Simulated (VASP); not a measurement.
## LuHg: single point with r2SCAN

The system is LuHg.

```
Lu Hg
1.0
     3.54585    0.00000    0.00000
     0.00000    3.54585    0.00000
     0.00000    0.00000    3.54585
Lu Hg
1 1
Direct
  0.50000 0.50000 0.50000
  0.00000 0.00000 0.00000
```

```yaml
Program: VASP 6.6.1
Task: single point
Functional: r2SCAN
Potentials_or_basis: VASP PAW PBE potentials, release 64 (Lu, Hg)
Cutoff: 520 eV
k_mesh: 7 × 7 × 7
Occupations: fermi-dirac, width 0.1 eV
Spin: no spin polarisation
```

| Quantity | Value |
| --- | --- |
| Pressure | 5.9 GPa |

Levels at points of the mesh, in eV from the Fermi level:
| k point | band 15 | band 16 | band 17 | band 18 | band 19 | band 20 | band 21 | band 22 |
| --- | --- | --- | --- | --- | --- | --- | --- | --- |
| (0.00, 0.00, 0.00) | -5.76 | -5.76 | -5.74 | 0.66 | 0.66 | 4.89 | 4.89 | 4.89 |

Run time: 100 s on 1 thread of Intel(R) Xeon(R) Platinum 8259CL CPU @ 2.50GHz (Skylake/Cascade Lake), with other jobs on the host, peak memory 0.19 GiB.

Caveat: the PAW data sets were made with another functional, which shifts forces and pressure a little; spin-orbit coupling is left out, which moves the levels of the heavy elements.
